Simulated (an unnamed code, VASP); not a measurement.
## Two plane-wave programs on Si

INCAR

```
SYSTEM = Si
ALGO = Normal ; EDIFF = 1E-6
ENCUT = 520 ; GGA = PE
ISIF = 2 ; ISMEAR = 0
LASPH = .TRUE. ; LCHARG = .TRUE.
LELF = .TRUE. ; LREAL = .FALSE.
LVHAR = .TRUE. ; LWAVE = .FALSE.
NBANDS = 16 ; NELM = 80
PREC = Accurate ; SIGMA = 0.05
```

KPOINTS

```
k-points
0
G
  12 12 6
  0 0 0
```

File POSCAR:

```
Si
1.0
    3.6973121707      0.0000000000      0.0000000000
   -1.8486560853      3.2019662655      0.0000000000
    0.0000000000      0.0000000000      6.9051002099
Si
4
Direct
    0.3333333333      0.6666666667      0.0393645135
    0.6666666667      0.3333333333      0.5393645135
    0.3333333333      0.6666666667      0.4606354865
    0.6666666667      0.3333333333      0.9606354865
```

Input for the unnamed code:

```yaml
crystal:
  lattice:
    - [3.6973121707, 0.0, 0.0]
    - [-1.8486560853, 3.2019662655, 0.0]
    - [0.0, 0.0, 6.9051002099]
  atoms:
    - { symbol: Si, position: [0.3333333333, 0.6666666667, 0.0393645135] }
    - { symbol: Si, position: [0.6666666667, 0.3333333333, 0.5393645135] }
    - { symbol: Si, position: [0.3333333333, 0.6666666667, 0.4606354865] }
    - { symbol: Si, position: [0.6666666667, 0.3333333333, 0.9606354865] }
basis:
  ecutwfc: 420
kpoints:
  mp_grid: { grid: [12, 12, 6] }
hamiltonian:
  xc: pbe
  pseudopotentials: { kind: paw, paw: { folder: soft_1 } }
scf:
  occupations: { method: gaussian, width: 0.05 }
output:
  forces: true
  stress: true
  eigenvalues: true
```

Alike in both runs: task single point; functional PBE; k mesh 12 × 12 × 6; occupations gaussian, width 0.05 eV; no spin polarisation.

|  | VASP | unnamed code |
| --- | --- | --- |
| version | VASP 6.6.1 | unnamed code |
| potentials or method | VASP PAW PBE potentials, release 64 (Si), cutoff 520 eV | scalar-relativistic, plane waves, PAW |
| valence electrons in the cell | 16 | 16 |

VASP gave:

```
gap on the k mesh at the Fermi level (eV)                     : 0.12
least direct gap on the mesh (eV)                             : 0.23
pressure (GPa)                                                : 9.5
traceless stress, the component that is largest in VASP (GPa) : -17.38
rms of the force components (eV/Å)                            : 1.275
```

Q: What did the unnamed code give for the same quantities?

A: gap on the k mesh at the Fermi level (eV): 0.12; least direct gap on the mesh (eV): 0.23; pressure (GPa): 9.6; traceless stress, the component that is largest in VASP (GPa): -17.41; rms of the force components (eV/Å): 1.278.

Atom by atom the forces differ by 0.003 eV/Å (rms over components).

Cost of the runs:

- unnamed code: 4.5 s of wall time on 2 threads of an Arm Neoverse N1, started by `dft run input.yaml --threads 2 --pin off --max-ram 4096MiB --backend cpu --events-out ev --progress --plain --runs-dir out`.

Each time is that of a single run on a shared host, so it is rough. A run may also have computed things that aren't shown. The unnamed code was a development build.
